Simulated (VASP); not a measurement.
## Pd (Palladium): pressure against volume scale, fitted and tested on a withheld row

System: Pd (Palladium), 1 Pd in the cell, space group Fm-3m. From the study “Pd (Palladium): structure and properties in VASP”.

Method: LDA; plane waves and PAW (Pd) (VASP 6.6.1). Settings shared by all rows: PAW datasets (Pd), PAW release LDA 64, 10×10×10 k-mesh, ENCUT 400 eV, ISMEAR 1, SIGMA 0.2 eV. Spin-orbit coupling is left out; it would split some degenerate bands. The k-sampling is coarse for a metal, so the Fermi level, pressures and the shape of the cell carry errors. All values are for a static lattice at zero temperature.

Results; the value marked ? is withheld:

```csv
volume scale,pressure (GPa)
0.94,16.75
0.96,10.44
0.98,4.88
1,-0.01
1.02,?
1.04,-8.12
1.06,-11.46
```

**Question.** What pressure should the row at volume scale = 1.02 hold? Fit a suitable law to the other rows.

**Law.** The bulk modulus is B = −dP/d ln V, and it changes with volume, so the pressure is fitted as a parabola in u = ln(V/1). In symbols, P = c0 + c1 u + c2 u², with pressure in GPa.

**Fit.** Least squares on 6 rows gives c0 = -0.033288, c1 = -231.974 and c2 = 626.129.

```
volume scale          u  computed      fit  computed − fit
        0.94  -0.061875     16.75   16.717           0.033
        0.96  -0.040822     10.44   10.480          -0.040
        0.98  -0.020203      4.88    4.909          -0.029
           1          0     -0.01   -0.033           0.023
        1.04   0.039221     -8.12   -8.168           0.048
        1.06   0.058269    -11.46  -11.424          -0.036
```

At V = 1, where u = 0, the slope gives B = −dP/d ln V = 232 GPa. The fit crosses zero pressure at u = -1.4e-4, V = 0.9999.

**Prediction.** At volume scale = 1.02, u = 0.019803, so the law predicts -4.381 GPa. The computed value is -4.33 GPa, 0.051 above the prediction (1.2 % of it). The row lies between fitted rows, so this is an interpolation. The miss is 1.4 times the rms residual of the fit, 0.036.

Wall times in the study that this comes from, which may hold more runs than are used here (VASP, SCF, LDA, Pd, 1 atom, k-mesh 10×10×10, cutoff 400 eV): 5 runs, 2 to 2.4 s each, on 2 MPI ranks of Intel Xeon 6975P-C (Granite Rapids), shared host.

[Lines on the potential files, build, host, timing and source positions are cut from VASP's logs without a mark.]

[Logs are printed without paths, hosts, clocks, repeated set-up lines and the standing remarks that a program may print on its own settings, such as how far it seeks lower states.]

[Hosts, paths, dates, database ids (printed as entryN), source tags and the programs' standing remarks are cut or masked in the printed files.]

[A measured line is paired with the nearest computed mode of its activity, which favours agreement.]

[In band tables of VASP the shares of atoms and orbitals are scaled to a sum of 1 inside the atoms' spheres.]
